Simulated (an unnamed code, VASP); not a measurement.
# AgCl (Chlorargyrite): VASP beside the unnamed code

Wanted: the spread between two codes on one cell, functional and k mesh. The cell is taken from a series of runs on this material, whose earlier steps may have relaxed, scaled, displaced or heated it; both programs get it as it stands.

Calculated with the unnamed code; plane waves, with VASP 6.6.1 beside it; PBE.

## Step 1: Set-up

Symmetry: Fm-3m, No. 225, cubic system. The conventional cell has a = 5.470 Å, b = 5.470 Å, c = 5.470 Å, α = 90.00°, β = 90.00°, γ = 90.00°. Ag has 6 Cl at 2.73 Å nearest. Nearest to Cl lie 6 Ag at 2.73 Å. Farther neighbours and most contacts between anions are not listed.

## Step 2: VASP: dielectric response, PBE

The response to a field tests empty states and converges slowly with the mesh.

Lines of VASP's logs that name or quote its potential files are left out.

Contents of INCAR:

```
SYSTEM = AgCl
PREC = Accurate
ENCUT = 400
EDIFF = 1E-08
NELM = 120
ISMEAR = 0
SIGMA = 0.01
LREAL = .FALSE.
ALGO = Normal
GGA = PE
NBANDS = 15
LASPH = .TRUE.
LORBIT = 11
LWAVE = .FALSE.
LCHARG = .FALSE.
ISIF = 2
LEPSILON = .TRUE.
GGA_COMPAT = .FALSE.
```

Contents of POSCAR:

```
AgCl
1.0
    0.0000000000      2.7350000000      2.7350000000
    2.7350000000      0.0000000000      2.7350000000
    2.7350000000      2.7350000000      0.0000000000
Ag Cl
1 1
Direct
    0.0000000000      0.0000000000      0.0000000000
    0.5000000000      0.5000000000      0.5000000000
```

Contents of KPOINTS:

```
Automatic mesh
0
Gamma
8 8 8
0 0 0
```

Potentials, in the order of the species: Ag and Cl (PBE family, release 64).

Command:

```sh
mpirun -np 1 vasp_std
```

Numbers of over 12 decimals in the logs are rounded to 6 here.

What it wrote:

```text
[banner, memory and clock lines left out]
running    1 mpi-ranks, on    1 nodes
 distrk:  each k-point on    1 cores,    1 groups
 distr:  one band on    1 cores,    1 groups

 POSCAR found type information on POSCAR AgCl
 POSCAR found :  2 types and       2 ions
 LDA part: xc-table for (Slater+PW92), standard interpolation
 POSCAR, INCAR and KPOINTS ok, starting setup
 FFT: planning ... GRIDC
 FFT: planning ... GRID_SOFT
 FFT: planning ... GRID
 WAVECAR not read
 entering main loop
       N       E                     dE             d eps       ncg     rms          rms(c)
DAV:   1     0.830751619442E+02    0.83075E+02   -0.77315E+03   910   0.878E+02
DAV:   2    -0.265823623163E+01   -0.85733E+02   -0.80617E+02  1066   0.206E+02
DAV:   3    -0.552159154626E+01   -0.28634E+01   -0.28556E+01  1010   0.402E+01
DAV:   4    -0.554175006330E+01   -0.20159E-01   -0.20155E-01  1129   0.367E+00
DAV:   5    -0.554200562105E+01   -0.25556E-03   -0.25555E-03  1087   0.404E-01    0.691E+00
DAV:   6    -0.536998891919E+01    0.17202E+00   -0.25952E-01  1059   0.685E+00    0.443E+00
DAV:   7    -0.536607738297E+01    0.39115E-02   -0.98840E-02  1031   0.220E+00    0.208E+00
DAV:   8    -0.536534640059E+01    0.73098E-03   -0.44351E-03   975   0.722E-01    0.314E-01
DAV:   9    -0.536541244476E+01   -0.66044E-04   -0.54211E-04  1150   0.284E-01    0.363E-02
DAV:  10    -0.536546912736E+01   -0.56683E-04   -0.72472E-05   997   0.803E-02    0.277E-02
DAV:  11    -0.536547260955E+01   -0.34822E-05   -0.43225E-06  1080   0.156E-02    0.438E-03
DAV:  12    -0.536547269707E+01   -0.87516E-07   -0.57718E-07  1094   0.586E-03    0.176E-03
DAV:  13    -0.536547259895E+01    0.98113E-07   -0.67983E-08  1031   0.232E-03    0.127E-03
DAV:  14    -0.536547257580E+01    0.23151E-07   -0.10726E-08   834   0.660E-04    0.577E-04
DAV:  15    -0.536547256798E+01    0.78210E-08   -0.33797E-09   764   0.577E-04
   1 F= -.53654726E+01 E0= -.53654726E+01  d E =-.871167E-12
 Linear response reoptimize wavefunctions to high precision
DAV:   1    -0.536547256604E+01    0.19393E-08   -0.10783E-09   617   0.245E-04
DAV:   2    -0.536547256599E+01    0.48658E-10   -0.56109E-11   617   0.604E-05
 Linear response G [H, r] |phi>, progress :
  Direction:   1
       N       E                     dE             d eps       ncg     rms
RMM:   1    -0.795791163316E+02   -0.79579E+02   -0.46868E+01  1943   0.701E+01
RMM:   2    -0.705485648030E+02    0.90306E+01   -0.39000E+00  1441   0.144E+01
RMM:   3    -0.705771004203E+02   -0.28536E-01   -0.43971E-02  1452   0.154E+00
RMM:   4    -0.705778477404E+02   -0.74732E-03   -0.57948E-04  1516   0.201E-01
RMM:   5    -0.705778845236E+02   -0.36783E-04    0.15634E-05  1563   0.285E-02
RMM:   6    -0.705778877131E+02   -0.31895E-05    0.21567E-06  1588   0.441E-03
RMM:   7    -0.705778881732E+02   -0.46013E-06   -0.66702E-06  1587   0.941E-04
RMM:   8    -0.705778894172E+02   -0.12440E-05   -0.37536E-05  1292   0.421E-04
RMM:   9    -0.705778888211E+02    0.59610E-06   -0.13619E-06  1028   0.359E-04
RMM:  10    -0.705778888287E+02   -0.75499E-08    0.10396E-05   989   0.357E-04
RMM:  11    -0.705778888359E+02   -0.72564E-08    0.66964E-06   939   0.358E-04
RMM:  12    -0.705778888237E+02    0.12279E-07    0.64218E-06   842   0.359E-04
 Linear response G [H, r] |phi>, progress :
  Direction:   2
       N       E                     dE             d eps       ncg     rms
RMM:   1    -0.791381364066E+02   -0.79138E+02   -0.58311E+01  1900   0.685E+01
RMM:   2    -0.742293257687E+02    0.49088E+01   -0.30095E+00  1423   0.128E+01
RMM:   3    -0.742554893520E+02   -0.26164E-01   -0.39386E-02  1438   0.146E+00
RMM:   4    -0.742560501874E+02   -0.56084E-03   -0.75529E-04  1509   0.192E-01
RMM:   5    -0.742560649891E+02   -0.14802E-04   -0.14708E-05  1541   0.275E-02
RMM:   6    -0.742560652896E+02   -0.30051E-06   -0.63224E-07  1579   0.439E-03
RMM:   7    -0.742560653191E+02   -0.29469E-07   -0.19996E-06  1563   0.106E-03
RMM:   8    -0.742560653317E+02   -0.12591E-07   -0.91498E-06  1263   0.555E-04
RMM:   9    -0.742560653434E+02   -0.11703E-07   -0.77063E-06  1015   0.495E-04
RMM:  10    -0.742560653552E+02   -0.11858E-07   -0.18990E-05   977   0.494E-04
RMM:  11    -0.742560653718E+02   -0.16593E-07   -0.39401E-05   912   0.493E-04
RMM:  12    -0.742560653604E+02    0.11402E-07    0.43764E-06   840   0.497E-04
 Linear response G [H, r] |phi>, progress :
  Direction:   3
       N       E                     dE             d eps       ncg     rms
RMM:   1    -0.747739383076E+02   -0.74774E+02    0.47036E+00  1798   0.686E+01
RMM:   2    -0.687418814731E+02    0.60321E+01   -0.33461E+00  1439   0.132E+01
RMM:   3    -0.687691956948E+02   -0.27314E-01   -0.39270E-02  1429   0.145E+00
RMM:   4    -0.687703603149E+02   -0.11646E-02    0.39982E-04  1503   0.191E-01
RMM:   5    -0.687704772067E+02   -0.11689E-03    0.15348E-04  1517   0.271E-02
RMM:   6    -0.687704923847E+02   -0.15178E-04    0.22211E-05  1548   0.435E-03
RMM:   7    -0.687704953160E+02   -0.29312E-05   -0.11475E-06  1490   0.101E-03
RMM:   8    -0.687704972247E+02   -0.19088E-05    0.28488E-06  1215   0.518E-04
RMM:   9    -0.687704922887E+02    0.49360E-05    0.63717E-05   985   0.457E-04
RMM:  10    -0.687704927527E+02   -0.46395E-06    0.12516E-05   921   0.455E-04
[...]
RMM:   1    -0.484626959339E+00   -0.48463E+00   -0.19591E+00  1797   0.333E+00
RMM:   2    -0.511328324919E+00   -0.26701E-01   -0.91674E-03  1445   0.600E-01
RMM:   3    -0.511490102307E+00   -0.16178E-03   -0.15438E-04  1430   0.734E-02
RMM:   4    -0.511492230290E+00   -0.21280E-05   -0.32041E-06  1459   0.107E-02
RMM:   5    -0.511492264591E+00   -0.34301E-07   -0.84788E-08  1409   0.162E-03
RMM:   6    -0.511492265672E+00   -0.10806E-08   -0.52835E-09  1260   0.269E-04
 change of polarisation eV/A/(eV/A) component  1 :     1.023     0.271     0.032
 dielectric tensor                  component  1 :     5.524     1.200     0.141
 Linear response to external field (no local field effect), progress :
  Direction:   2
       N       E                     dE             d eps       ncg     rms          rms(c)
RMM:   1    -0.557303251745E+00   -0.55730E+00   -0.22874E+00  1802   0.350E+00
RMM:   2    -0.584666075300E+00   -0.27363E-01   -0.10465E-02  1433   0.632E-01
RMM:   3    -0.584832742723E+00   -0.16667E-03   -0.17863E-04  1434   0.772E-02
RMM:   4    -0.584835147533E+00   -0.24048E-05   -0.35868E-06  1466   0.112E-02
RMM:   5    -0.584835184123E+00   -0.36590E-07   -0.95372E-08  1418   0.168E-03
RMM:   6    -0.584835185486E+00   -0.13633E-08   -0.33453E-09  1278   0.286E-04
 change of polarisation eV/A/(eV/A) component  2 :     0.271     1.170    -0.005
 dielectric tensor                  component  2 :     1.200     6.173    -0.024
 Linear response to external field (no local field effect), progress :
  Direction:   3
       N       E                     dE             d eps       ncg     rms          rms(c)
RMM:   1    -0.396023478310E+00   -0.39602E+00   -0.14284E+00  1748   0.305E+00
RMM:   2    -0.412499765180E+00   -0.16476E-01   -0.70318E-03  1449   0.521E-01
RMM:   3    -0.412607507239E+00   -0.10774E-03   -0.12675E-04  1426   0.639E-02
RMM:   4    -0.412608927099E+00   -0.14199E-05   -0.27020E-06  1453   0.922E-03
RMM:   5    -0.412608956961E+00   -0.29862E-07   -0.78167E-08  1427   0.139E-03
RMM:   6    -0.412608957236E+00   -0.27465E-09   -0.33760E-09  1183   0.237E-04
 change of polarisation eV/A/(eV/A) component  3 :     0.032    -0.005     0.825
 dielectric tensor                  component  3 :     0.141    -0.024     4.649
 Linear response to external field, progress :
  Direction:   1
       N       E                     dE             d eps       ncg     rms          rms(c)
RMM:   1    -0.479194114742E+00   -0.47919E+00   -0.18904E+00  3566   0.328E+00
RMM:   2    -0.502829764997E+00   -0.23636E-01   -0.89248E-03  2925   0.580E-01    0.108E+00
RMM:   3    -0.482766383769E+00    0.20063E-01   -0.23154E-02  2786   0.790E-01    0.565E-01
RMM:   4    -0.491255840296E+00   -0.84895E-02   -0.12655E-02  2842   0.623E-01    0.190E-01
RMM:   5    -0.500143299380E+00   -0.88875E-02   -0.57093E-04  2884   0.173E-01    0.190E-02
RMM:   6    -0.500591417007E+00   -0.44812E-03   -0.25763E-05  2936   0.321E-02    0.907E-03
RMM:   7    -0.501051917692E+00   -0.46050E-03   -0.54127E-06  2901   0.164E-02    0.381E-03
RMM:   8    -0.501145554238E+00   -0.93637E-04   -0.63353E-07  2933   0.549E-03    0.105E-03
RMM:   9    -0.501141277560E+00    0.42767E-05    0.32477E-08  3030   0.147E-03    0.198E-04
RMM:  10    -0.501142066863E+00   -0.78930E-06    0.61594E-07  3015   0.433E-04    0.234E-05
RMM:  11    -0.501141485523E+00    0.58134E-06    0.10005E-08  1932   0.581E-05    0.136E-05
RMM:  12    -0.501141459074E+00    0.26449E-07    0.15695E-08  1445   0.522E-05    0.237E-06
 change of polarisation eV/A/(eV/A) component  1 :     0.949     0.196     0.059
 dielectric tensor                  component  1 :     5.196     0.865     0.261
 Linear response to external field, progress :
  Direction:   2
       N       E                     dE             d eps       ncg     rms          rms(c)
RMM:   1    -0.479371854812E+00   -0.47937E+00   -0.18922E+00  3584   0.330E+00
RMM:   2    -0.502831519234E+00   -0.23460E-01   -0.88626E-03  2931   0.584E-01    0.108E+00
RMM:   3    -0.482760867416E+00    0.20071E-01   -0.23151E-02  2800   0.790E-01    0.565E-01
RMM:   4    -0.491253756932E+00   -0.84929E-02   -0.12658E-02  2854   0.623E-01    0.190E-01
RMM:   5    -0.500142485072E+00   -0.88887E-02   -0.57114E-04  2886   0.173E-01    0.190E-02
RMM:   6    -0.500592196937E+00   -0.44971E-03   -0.25767E-05  2944   0.321E-02    0.906E-03
RMM:   7    -0.501051641324E+00   -0.45944E-03   -0.54069E-06  2911   0.164E-02    0.380E-03
RMM:   8    -0.501145332146E+00   -0.93691E-04   -0.60987E-07  2944   0.550E-03    0.105E-03
RMM:   9    -0.501141205157E+00    0.41270E-05    0.14868E-07  3027   0.148E-03    0.199E-04
RMM:  10    -0.501142014101E+00   -0.80894E-06    0.12872E-06  3029   0.443E-04    0.235E-05
RMM:  11    -0.501141433251E+00    0.58085E-06   -0.42005E-07  1937   0.692E-05    0.135E-05
RMM:  12    -0.501141403021E+00    0.30229E-07   -0.34440E-07  1478   0.634E-05    0.285E-06
 change of polarisation eV/A/(eV/A) component  2 :     0.190     0.949    -0.015
 dielectric tensor                  component  2 :     0.840     5.196    -0.064
 Linear response to external field, progress :
  Direction:   3
       N       E                     dE             d eps       ncg     rms          rms(c)
RMM:   1    -0.479387715335E+00   -0.47939E+00   -0.18923E+00  3584   0.330E+00
RMM:   2    -0.502831342761E+00   -0.23444E-01   -0.88609E-03  2929   0.584E-01    0.108E+00
RMM:   3    -0.482756962989E+00    0.20074E-01   -0.23191E-02  2796   0.791E-01    0.565E-01
RMM:   4    -0.491250003774E+00   -0.84930E-02   -0.12659E-02  2854   0.623E-01    0.190E-01
RMM:   5    -0.500140982106E+00   -0.88910E-02   -0.57055E-04  2890   0.173E-01    0.190E-02
RMM:   6    -0.500590980335E+00   -0.45000E-03   -0.25580E-05  2943   0.320E-02    0.907E-03
RMM:   7    -0.501051678297E+00   -0.46070E-03   -0.54513E-06  2915   0.165E-02    0.381E-03
RMM:   8    -0.501145312083E+00   -0.93634E-04   -0.69532E-07  2943   0.549E-03    0.105E-03
RMM:   9    -0.501141237737E+00    0.40743E-05   -0.23152E-07  3041   0.147E-03    0.199E-04
RMM:  10    -0.501142039666E+00   -0.80193E-06   -0.10232E-06  3035   0.437E-04    0.235E-05
RMM:  11    -0.501141445138E+00    0.59453E-06   -0.46611E-07  1927   0.638E-05    0.135E-05
RMM:  12    -0.501141416876E+00    0.28262E-07   -0.75993E-08  1477   0.581E-05    0.242E-06
 change of polarisation eV/A/(eV/A) component  3 :     0.054     0.116     0.949
 dielectric tensor                  component  3 :     0.238     0.513     5.196
 Born effective charges drift removed
```

OUTCAR, selected parts (step 2):

```text
ion  position               nearest neighbor table
   1  0.000  0.000  0.000-   2 2.73   2 2.73   2 2.73   2 2.73   2 2.73   2 2.73
   2  0.500  0.500  0.500-   1 2.73   1 2.73   1 2.73   1 2.73   1 2.73   1 2.73

  LATTYP: Found a face centered cubic cell.
 ALAT       =     5.4700000000

 Subroutine GETGRP returns: Found 48 space group operations
 (whereof 48 operations were pure point group operations)

The static configuration has the point symmetry O_h .

 Found     29 irreducible k-points:

   k-points           NKPTS =     29   k-points in BZ     NKDIM =     29   number of bands    NBANDS=     15

   dimension x,y,z NGX =    28 NGY =   28 NGZ =   28
   dimension x,y,z NGXF=    56 NGYF=   56 NGZF=   56

   ENCUT  =  400.0 eV  29.40 Ry    5.42 a.u.   6.31  6.31  6.31*2*pi/ulx,y,z

   NELECT =      18.0000    total number of electrons

 k-points in reciprocal lattice and weights: Automatic mesh
   0.00000000  0.00000000  0.00000000       0.002
   0.12500000  0.00000000  0.00000000       0.016
   0.25000000  0.00000000  0.00000000       0.016
   0.37500000  0.00000000  0.00000000       0.016
   0.50000000  0.00000000  0.00000000       0.008
   0.12500000  0.12500000  0.00000000       0.012
   0.25000000  0.12500000  0.00000000       0.047
   0.37500000  0.12500000  0.00000000       0.047
   0.50000000  0.12500000  0.00000000       0.047
[...]
-0.37500000  0.50000000  0.12500000       0.023
  -0.25000000  0.50000000  0.25000000       0.012

 average (electrostatic) potential at core
       1 -72.7233       2 -91.1409

  Total        0.9180067      0.9180067      0.9180067      0.0000000      0.0000000      0.0000000
  in kB       35.9463223     35.9463223     35.9463223      0.0000000      0.0000000      0.0000000
  external PRESSURE =      35.9463223 kB  Pullay stress =       0.0000000 kB

  energy-cutoff  :      400.00
  volume of cell :       40.92
      direct lattice vectors                 reciprocal lattice vectors
     0.000000000  2.735000000  2.735000000    -0.182815356  0.182815356  0.182815356
     2.735000000  0.000000000  2.735000000     0.182815356 -0.182815356  0.182815356
     2.735000000  2.735000000  0.000000000     0.182815356  0.182815356 -0.182815356

 POSITION                                       TOTAL-FORCE (eV/Angst)
 -----------------------------------------------------------------------------------
      0.00000      0.00000      0.00000         0.000000      0.000000     -0.000000
      2.73500      2.73500      2.73500         0.000000     -0.000000      0.000000
 -----------------------------------------------------------------------------------
    total drift:                                0.000000      0.000000      0.000000

 MACROSCOPIC STATIC DIELECTRIC TENSOR (including local field effects in DFT)
 ------------------------------------------------------
           5.195626     0.000000     0.000000
           0.000000     5.195626     0.000000
           0.000000    -0.000000     5.195626
 ------------------------------------------------------

 PIEZOELECTRIC TENSOR (including local field effects)  for field in x, y, z        (C/m^2)
          XX          YY          ZZ          XY          YZ          ZX
  --------------------------------------------------------------------------------
  x     0.00000     0.00000     0.00000     0.00000     0.00000     0.00000
  y     0.00000     0.00000     0.00000     0.00000     0.00000     0.00000
  z     0.00000     0.00000     0.00000     0.00000     0.00000     0.00000

 BORN EFFECTIVE CHARGES (including local field effects) (in |e|, cummulative output)
 ---------------------------------------------------------------------------------
 ion    1
    1     1.42064     0.00000     0.00000
    2    -0.00000     1.42064     0.00000
    3     0.00000     0.00000     1.42064
 ion    2
    1    -1.42064    -0.00000     0.00000
    2     0.00000    -1.42064     0.00000
    3     0.00000     0.00000    -1.42064
```

(Part 1 of 2 ends here.)

[Lines on the potential files, build, host, timing and source positions are cut from VASP's logs without a mark.]

[Logs are printed without paths, hosts, clocks, repeated set-up lines and the standing remarks that a program may print on its own settings, such as how far it seeks lower states.]

[Hosts, paths, dates, database ids (printed as entryN), source tags and the programs' standing remarks are cut or masked in the printed files.]

[VASP runs that did not converge can be left out without a line of their own.]
